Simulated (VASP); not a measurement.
# LiMg2 (Cm) in VASP: a series of runs

One crystal, LiMg2, is run at these levels: PBEsol; tasks: single point.

All numbers are computed with VASP 6.6.1; they aren't measurements. Logs are shortened: lines on timing, memory, paths and dates and some standing lists are left out, and cuts for length are marked.

## Step 1: The crystal as given

The structure is monoclinic, space group Cm (No. 8). Conventional cell: a = 5.456 Å, b = 3.150 Å, c = 15.230 Å, α = 90.00°, β = 90.00°, γ = 90.00°. Li (site symmetry m) has 9 Li at 3.07 to 3.15 Å and 3 Mg at 3.09 Å as nearest neighbours. Li (site symmetry m) has 3 Mg at 3.06 to 3.10 Å and 9 Li at 3.07 to 3.15 Å as nearest neighbours. Mg (site symmetry m) is surrounded by 12 Mg at 3.14 to 3.16 Å. Mg (site symmetry m) has 3 Li at 3.09 Å and 9 Mg at 3.15 to 3.16 Å as nearest neighbours. Mg (site symmetry m) has 3 Li at 3.06 to 3.10 Å and 9 Mg at 3.15 to 3.16 Å as nearest neighbours. Mg (site symmetry m) has 12 Mg at 3.14 to 3.16 Å as nearest neighbours.

The cell comes from a database or a generator and needn't be the stable form of this composition.

## Step 2: Single point, PBEsol

Input file INCAR:

```
  ALGO = Normal
  EDIFF = 1E-6
  ENCUT = 520
  GGA = PS
  ISIF = 2
  ISMEAR = 1
  LASPH = True
  LCHARG = True
  LELF = True
  LREAL = False
  LVHAR = True
  LWAVE = False
  NBANDS = 16
  NELM = 80
  PREC = Accurate
  SIGMA = 0.15
```

Input file KPOINTS:

```
k-points
0
Gamma
  8 8 2
```

Input file POSCAR:

```
LiMg2
1.0
    3.1499500000      0.0000000000      0.0000000000
   -1.5749700000      2.7279300000      0.0000000000
    0.0000000000      0.0000000000     15.2299000000
Li Mg
2 4
Direct
    0.3333333333      0.6666666667      0.5824800000
    0.6575022377      0.3150044173      0.4175200000
    0.3333333333      0.6666666667      0.9159800000
    0.6666666667      0.3333333333      0.7461200000
    0.3333333333      0.6666666667      0.2538800000
    0.6666666667      0.3333333333      0.0840200000
```

Potentials or basis: VASP PAW PBE potentials, release 64 (Li_sv, Mg).

Command:

```sh
> cat potpaw_PBE.64/Li_sv/POTCAR potpaw_PBE.64/Mg/POTCAR > POTCAR
> mpirun -np 1 vasp_std > vasp.out
```

OUTCAR:

```text
EDIFF = 1E-6
   ENCUT = 520
   GGA = PS
   ISIF = 2
   ISMEAR = 1
   LASPH = True
   LREAL = False
   NELM = 80
   PREC = Accurate

 ion  position               nearest neighbor table
   1  0.333  0.667  0.582-   4 3.09   4 3.09   4 3.09
   2  0.658  0.315  0.418-   5 3.06   5 3.10   5 3.10
   3  0.333  0.667  0.916-   6 3.14   6 3.14   6 3.14   4 3.16   4 3.16   4 3.16
   4  0.667  0.333  0.746-   1 3.09   1 3.09   1 3.09   3 3.16   3 3.16   3 3.16
   5  0.333  0.667  0.254-   2 3.06   2 3.10   2 3.10   6 3.16   6 3.16   6 3.16
   6  0.667  0.333  0.084-   3 3.14   3 3.14   3 3.14   5 3.16   5 3.16   5 3.16

  LATTYP: Found a hexagonal cell.
 ALAT       =     3.1499500000
 C/A-ratio  =     4.8349656344

  Lattice vectors:

 A1 = (   3.1499500000,   0.0000000000,   0.0000000000)
 A2 = (  -1.5749700000,   2.7279300000,   0.0000000000)
 A3 = (   0.0000000000,   0.0000000000,  15.2299000000)

Analysis of symmetry for initial positions (statically):
=====================================================================
 Subroutine PRICEL returns:
 Original cell was already a primitive cell.

 Routine SETGRP: Setting up the symmetry group for a
 hexagonal supercell.

 Subroutine GETGRP returns: Found  2 space group operations
 (whereof  2 operations were pure point group operations)
 out of a pool of 24 trial point group operations.

The static configuration has the point symmetry C_1h.

Analysis of symmetry for dynamics (positions and initial velocities):
=====================================================================
 Subroutine PRICEL returns:
 Original cell was already a primitive cell.

 Routine SETGRP: Setting up the symmetry group for a
 hexagonal supercell.

 Subroutine GETGRP returns: Found  2 space group operations
 (whereof  2 operations were pure point group operations)
 out of a pool of 24 trial point group operations.

The dynamic configuration has the point symmetry C_1h.

 Subroutine INISYM returns: Found  2 space group operations
 (whereof  2 operations are pure point group operations),
 and found     1 'primitive' translations

----------------------------------------------------------------------------------------

                                     Primitive cell

  volume of cell :     130.8681

  direct lattice vectors                    reciprocal lattice vectors
     3.149950000  0.000000000  0.000000000     0.317465357  0.183288579  0.000000000
    -1.574970000  2.727930000  0.000000000     0.000000000  0.366578321  0.000000000
     0.000000000  0.000000000 15.229900000     0.000000000  0.000000000  0.065660313

  length of vectors
     3.149950000  3.149941680 15.229900000     0.366577353  0.366578321  0.065660313

  position of ions in fractional coordinates (direct lattice)
     0.333333333  0.666666667  0.582480000
     0.657502238  0.315004417  0.417520000
     0.333333333  0.666666667  0.915980000
     0.666666667  0.333333333  0.746120000
     0.333333333  0.666666667  0.253880000
     0.666666667  0.333333333  0.084020000

  ion indices of the primitive-cell ions
   primitive index   ion index
                 1           1
                 2           2
                 3           3
                 4           4
                 5           5
                 6           6

----------------------------------------------------------------------------------------

 KPOINTS: k-points

Automatic generation of k-mesh.
 Grid dimensions read from file:
 generate k-points for:    8    8    2

 Generating k-lattice:

  Cartesian coordinates                     Fractional coordinates (reciprocal lattice)
     0.039683170  0.022911072  0.000000000     0.125000000 -0.000000000  0.000000000
     0.000000000  0.045822290  0.000000000     0.000000000  0.125000000  0.000000000
     0.000000000  0.000000000  0.032830156     0.000000000  0.000000000  0.500000000

  Length of vectors
     0.045822169  0.045822290  0.032830156

  Shift w.r.t. Gamma in fractional coordinates (k-lattice)
     0.000000000  0.000000000  0.000000000

 Subroutine IBZKPT returns following result:
 ===========================================

 Found     42 irreducible k-points:

 Following reciprocal coordinates:
            Coordinates               Weight
  0.000000  0.000000  0.000000      1.000000
  0.125000  0.000000  0.000000      4.000000
  0.000000  0.125000  0.000000      2.000000
  0.250000  0.000000  0.000000      4.000000
  0.000000  0.250000  0.000000      2.000000
  0.375000 -0.000000  0.000000      4.000000
[... 16 lines left out ...]
  0.125000  0.000000  0.500000      4.000000
  0.000000  0.125000  0.500000      2.000000
 [... further k-points ...]
   k-points           NKPTS =     42   k-points in BZ     NKDIM =     42   number of bands    NBANDS=     16
   number of dos      NEDOS =    301   number of ions     NIONS =      6
   total plane-waves  NPLWV =  69120
   dimension x,y,z NGX =    24 NGY =   24 NGZ =  120
   dimension x,y,z NGXF=    48 NGYF=   48 NGZF=  240
   ions per type =               2   4
   NGX,Y,Z   is equivalent  to a cutoff of  12.67, 12.67, 13.10 a.u.
   NGXF,Y,Z  is equivalent  to a cutoff of  25.33, 25.33, 26.20 a.u.
 SYSTEM =  unknown system
   PREC   = accura    normal or accurate (medium, high low for compatibility)
   ISTART =      0    job   : 0-new  1-cont  2-samecut
   ICHARG =      2    charge: 1-file 2-atom 10-const
   ISPIN  =      1    spin polarized calculation?
   LNONCOLLINEAR =      F non collinear calculations
   LSORBIT =      F    spin-orbit coupling
   LASPH  =      T    aspherical Exc in radial PAW
   ENCUT  =  520.0 eV  38.22 Ry    6.18 a.u.   5.86  5.86 28.32*2*pi/ulx,y,z
   NELM   =     80;   NELMIN=  2; NELMDL= -5     # of ELM steps
   EDIFF  = 0.1E-05   stopping-criterion for ELM
   LREAL  =      F    real-space projection
   EDIFFG = 0.1E-04   stopping-criterion for IOM
   NSW    =      0    number of steps for IOM
   IBRION =     -1    ionic relax: 0-MD 1-quasi-New 2-CG
   NFREE  =      0    steps in history (QN), initial steepest desc. (CG)
   ISIF   =      2    stress and relaxation
   ISYM   =      2    0-nonsym 1-usesym 2-fastsym
   POTIM  = 0.5000    time-step for ionic-motion
   TEBEG  =    0.0;   TEEND  =   0.0 temperature during run
   PSTRESS=    0.0 pullay stress
   NELECT =      14.0000    total number of electrons
   NUPDOWN=      -1.0000    fix difference up-down
   EMIN   =  10.00;   EMAX   =-10.00  energy-range for DOS
   EFERMI =   0.00;   METHOD = LEGACY
   ISMEAR =     1;   SIGMA  =   0.15  broadening in eV -4-tet -1-fermi 0-gaus
   EFERMI_NEDOS =   21; number of points for ismear=-14 and -15
   IALGO  =     38    algorithm
   IMIX   =      4    mixing-type and parameters
     AMIX     =   0.40;   BMIX     =  1.00
     AMIX_MAG =   1.60;   BMIX_MAG =  1.00
  volume/ion in A,a.u.               =      21.81       147.19
  Fermi-wavevector in a.u.,A,eV,Ry     =   0.777152  1.468605  8.217455  0.603966
  Thomas-Fermi vector in A             =   1.879780
   LORBIT       =      0    0 simple, 1 ext, 2 COOP (PROOUT), +10 PAW based schemes
   GGA     = PS    functional components
   LHFCALC =     F    Hartree Fock is set to
   AEXX    =    0.0000 exact exchange contribution
   IVDW    =     0    specifies the selected vdW correction
   LEPSILON=     F    determine dielectric tensor
   LRPA    =     F    only Hartree local field effects (RPA)
 non-spin polarized calculation
 Methfessel and Paxton  Order N= 1 SIGMA  =   0.15
  energy-cutoff  :      520.00
  volume of cell :      130.87
 maximum number of plane-waves:      3548
   NGX = 11   NGY = 11   NGZ = 57

 number of electron      14.0000002 magnetization

 Free energy of the ion-electron system (eV)
  ---------------------------------------------------
  ext. energy  EPLUGINS =         0.00000000
  ---------------------------------------------------
  free energy    TOTEN  =       -10.91051343 eV

  energy without entropy =      -10.90603788  energy(sigma->0) =      -10.90902158

 E-fermi :   1.9387     XC(G=0):  -8.0970

 val. band max:        1.9181363455   @ k =  -0.3750   0.2500   0.5000
 cond. band min:       1.9985623341   @ k =  -0.1250   0.5000   0.0000
 fundamental gap:      0.0804259886
 Fermi energy:         1.9386811380

 k-point     1 :       0.0000    0.0000    0.0000
  band No.  band energies     occupation
      1     -43.9436      2.00000
      2     -43.9355      2.00000
      3      -4.7822      2.00000
      4      -4.0614      2.00000
      5      -3.0008      2.00000
      6      -1.4722      2.00000
[... 8 lines left out ...]
     15      13.4148      0.00000
     16      13.4255      0.00000

 k-point     2 :       0.1250    0.0000    0.0000
  band No.  band energies     occupation
      1     -43.9420      2.00000
      2     -43.9344      2.00000
      3      -4.4670      2.00000
      4      -3.7493      2.00000
      5      -2.6989      2.00000
      6      -1.1791      2.00000
[... 8 lines left out ...]
     15      11.1098      0.00000
     16      11.3225      0.00000

 k-point     3 :       0.0000    0.1250    0.0000
  band No.  band energies     occupation
      1     -43.9420      2.00000
      2     -43.9345      2.00000
      3      -4.4670      2.00000
      4      -3.7493      2.00000
      5      -2.6989      2.00000
      6      -1.1792      2.00000
[... 8 lines left out ...]
     15      11.1063      0.00000
     16      11.3129      0.00000

 k-point     4 :       0.2500    0.0000    0.0000
  band No.  band energies     occupation
      1     -43.9381      2.00000
      2     -43.9320      2.00000
      3      -3.5278      2.00000
      4      -2.8198      2.00000
      5      -1.8021      2.00000
      6      -0.3106      2.00000
[... 8 lines left out ...]
     15       8.9260      0.00000
     16       9.3310      0.00000

 k-point     5 :       0.0000    0.2500    0.0000
  band No.  band energies     occupation
      1     -43.9380      2.00000
      2     -43.9321      2.00000
      3      -3.5278      2.00000
      4      -2.8199      2.00000
      5      -1.8021      2.00000
      6      -0.3113      2.00000
[... 8 lines left out ...]
     15       8.9232      0.00000
     16       9.3541      0.00000

 k-point     6 :       0.3750   -0.0000    0.0000
  band No.  band energies     occupation
      1     -43.9339      2.00000
      2     -43.9298      2.00000
      3      -1.9847      2.00000
      4      -1.2947      2.00000
      5      -0.3422      2.00000
      6       1.0703      2.00000
[... 8 lines left out ...]
     15       7.9212      0.00000
     16       8.3975      0.00000
[... 267 lines left out ...]
 k-point    21 :      -0.2500   -0.3750    0.0000
  band No.  band energies     occupation
      1     -43.9299      2.00000
      2     -43.9293      2.00000
      3       0.9615      2.00000
      4       1.0495      2.00000
      5       1.5694      2.00274
      6       1.6618      2.02548
[... 8 lines left out ...]
     15       5.2348      0.00000
     16       6.2175      0.00000

 k-point    22 :       0.0000    0.0000    0.5000
  band No.  band energies     occupation
      1     -43.9436      2.00000
      2     -43.9355      2.00000
      3      -4.7806      2.00000
      4      -4.0719      2.00000
      5      -2.9523      2.00000
      6      -1.7194      2.00000
[... 8 lines left out ...]
     15      13.3643      0.00000
     16      13.5728      0.00000

 k-point    23 :       0.1250    0.0000    0.5000
  band No.  band energies     occupation
      1     -43.9420      2.00000
      2     -43.9344      2.00000
      3      -4.4652      2.00000
      4      -3.7606      2.00000
      5      -2.6466      2.00000
      6      -1.4430      2.00000
[... 8 lines left out ...]
     15      11.3461      0.00000
     16      11.8311      0.00000

 k-point    24 :       0.0000    0.1250    0.5000
  band No.  band energies     occupation
      1     -43.9420      2.00000
      2     -43.9345      2.00000
      3      -4.4652      2.00000
      4      -3.7606      2.00000
      5      -2.6466      2.00000
      6      -1.4431      2.00000
[... 8 lines left out ...]
     15      11.3465      0.00000
     16      11.7383      0.00000

 [... further k-points ...]

------------------------ aborting loop because EDIFF is reached ----------------------------------------

  FORCE on cell =-STRESS in cart. coord.  units (eV):
  Direction    XX          YY          ZZ          XY          YZ          ZX
  --------------------------------------------------------------------------------------
  -------------------------------------------------------------------------------------
  Total        0.1569105      0.2529904     -0.5959760      0.0000005      0.0229967      0.0000000
  in kB        1.9210063      3.0972820     -7.2963454      0.0000057      0.2815413      0.0000005
  external PRESSURE =      -0.7593524 kB  Pullay stress =       0.0000000 kB

 VOLUME and BASIS-vectors are now :
 -----------------------------------------------------------------------------
  energy-cutoff  :      520.00
  volume of cell :      130.87
      direct lattice vectors                 reciprocal lattice vectors
     3.149950000  0.000000000  0.000000000     0.317465357  0.183288579  0.000000000
    -1.574970000  2.727930000  0.000000000     0.000000000  0.366578321  0.000000000
     0.000000000  0.000000000 15.229900000     0.000000000  0.000000000  0.065660313

 POSITION                                       TOTAL-FORCE (eV/Angst)
 -----------------------------------------------------------------------------------
      0.00000      1.81862      8.87111        -0.000000     -0.005351     -0.001551
      1.57498      0.85931      6.35879         0.000000      0.018537      0.001985
      0.00000      1.81862     13.95028        -0.000000     -0.000071     -0.027304
      1.57498      0.90931     11.36333        -0.000000     -0.000033      0.021190
      0.00000      1.81862      3.86657        -0.000000     -0.012470     -0.021634
      1.57498      0.90931      1.27962        -0.000000     -0.000612      0.027314
 -----------------------------------------------------------------------------------
    total drift:                               -0.000042      0.000043     -0.000593

  FREE ENERGIE OF THE ION-ELECTRON SYSTEM (eV)
  ---------------------------------------------------
  free  energy   TOTEN  =       -10.9105134298 eV

  energy  without entropy=      -10.9060378787  energy(sigma->0) =      -10.90902158
```

Run time: 35 s. Hardware: 1 thread of Intel Xeon 6975P-C (Granite Rapids), shared host; peak memory 0.27 GiB.

What came out:

| Property | Result |
| --- | --- |
| Free energy | -10.9105 eV |
| Largest force | 0.027 eV/Å |
| Band gap on the k mesh | none (metal or under the smearing width) |

Forces in eV/Å, atoms in the order of the input:
```
Li   0.000 -0.005 -0.002
Li   0.000  0.019  0.002
Mg   0.000  0.000 -0.027
Mg   0.000  0.000  0.021
Mg   0.000 -0.012 -0.022
Mg   0.000 -0.001  0.027
```

Levels at points of the mesh, in eV from the Fermi level:
| k point | band 3 | band 4 | band 5 | band 6 | band 7 | band 8 | band 9 | band 10 | band 11 | band 12 |
| --- | --- | --- | --- | --- | --- | --- | --- | --- | --- | --- |
| (0.00, 0.00, 0.00) | -6.72 | -6.00 | -4.94 | -3.41 | -2.73 | -0.92 | 0.27 | 3.49 | 4.32 | 8.80 |
| (0.50, 0.00, 0.00) | -1.86 | -1.78 | -1.24 | -1.13 | -0.51 | -0.12 | 0.91 | 0.93 | 1.88 | 2.12 |
| (0.00, 0.50, 0.00) | -1.86 | -1.78 | -1.24 | -1.13 | -0.49 | -0.14 | 0.90 | 0.92 | 1.92 | 2.09 |
| (0.00, 0.00, 0.50) | -6.72 | -6.01 | -4.89 | -3.66 | -1.93 | -1.89 | 1.16 | 2.23 | 6.12 | 6.51 |
| (0.50, 0.00, 0.50) | -1.85 | -1.78 | -1.28 | -1.13 | -0.28 | -0.26 | 0.60 | 1.01 | 2.31 | 2.32 |
| (0.00, 0.50, 0.50) | -1.85 | -1.78 | -1.28 | -1.13 | -0.29 | -0.26 | 0.63 | 0.97 | 2.30 | 2.33 |

Caveat: the cutoff is under 1.25 times the usual one of these potentials, so pressure, stress and relaxed cells hold a basis-set (Pulay) error; the PAW data sets were made with another functional, which shifts forces and pressure a little.

## Step 3: Single point, PBEsol

Input file INCAR:

```
SYSTEM = LiMg2
PREC     = Accurate       ! precision mode
ENCUT    = 520            ! plane-wave cutoff, eV
EDIFF    = 1E-6           ! SCF threshold, eV
ISMEAR   = 1              ! smearing method
SIGMA    = 0.15           ! smearing width, eV
LREAL    = .False.        ! projectors in reciprocal space
LASPH    = .True.         ! aspherical terms in the spheres
NELM     = 100            ! most SCF steps
ALGO     = Normal         ! electronic algorithm
ISIF     = 2              ! what is computed and relaxed
LWAVE    = .False.        ! write WAVECAR
LCHARG   = .False.        ! write CHGCAR
GGA      = PS             ! functional
NBANDS   = 16             ! bands
```

Input file KPOINTS:

```
regular mesh
0
Gamma
  8 8 2
  0 0 0
```

POSCAR, as its differences from that of step 2:

```diff
@@ -9,3 +9,3 @@
     0.3333333333      0.6666666667      0.5824800000
-    0.6575022377      0.3150044173      0.4175200000
+    0.6620844522      0.3241688753      0.4175200000
     0.3333333333      0.6666666667      0.9159800000
```

Potentials or basis: VASP PAW PBE potentials, release 64 (Li_sv, Mg).

Command:

```sh
> cat potpaw_PBE.64/Li_sv/POTCAR potpaw_PBE.64/Mg/POTCAR > POTCAR
> mpirun -np 1 vasp_std > vasp.out
```

Run time: 32 s. Hardware: 1 thread of Intel Xeon 6975P-C (Granite Rapids), shared host; peak memory 0.27 GiB.

It converged, with:

```yaml
Free_energy: -10.9109 eV
Largest_force: 0.027 eV/Å
Band_gap_on_the_k_mesh: none (metal or under the smearing width)
```

Forces on the atoms (eV/Å):
```
Li   0.000 -0.003 -0.002
Li   0.000  0.009  0.002
Mg   0.000  0.000 -0.027
Mg   0.000  0.000  0.021
Mg   0.000 -0.006 -0.021
Mg   0.000  0.000  0.027
```

Levels at points of the mesh, in eV from the Fermi level:
```tsv
k point	band 3	band 4	band 5	band 6	band 7	band 8	band 9	band 10	band 11	band 12
(0.00, 0.00, 0.00)	-6.72	-6.00	-4.94	-3.41	-2.73	-0.92	0.27	3.49	4.32	8.80
(0.50, 0.00, 0.00)	-1.86	-1.78	-1.24	-1.13	-0.50	-0.12	0.90	0.93	1.88	2.12
(0.00, 0.50, 0.00)	-1.86	-1.78	-1.24	-1.13	-0.50	-0.13	0.90	0.92	1.90	2.10
(0.00, 0.00, 0.50)	-6.72	-6.01	-4.89	-3.66	-1.93	-1.89	1.16	2.23	6.12	6.51
(0.50, 0.00, 0.50)	-1.85	-1.78	-1.28	-1.13	-0.28	-0.26	0.61	1.01	2.31	2.32
(0.00, 0.50, 0.50)	-1.85	-1.78	-1.28	-1.13	-0.28	-0.26	0.62	0.98	2.31	2.32
```

Caveat: the cutoff is under 1.25 times the usual one of these potentials, so pressure, stress and relaxed cells hold a basis-set (Pulay) error; the PAW data sets were made with another functional, which shifts forces and pressure a little.

(Continued in part 2 of 3.)
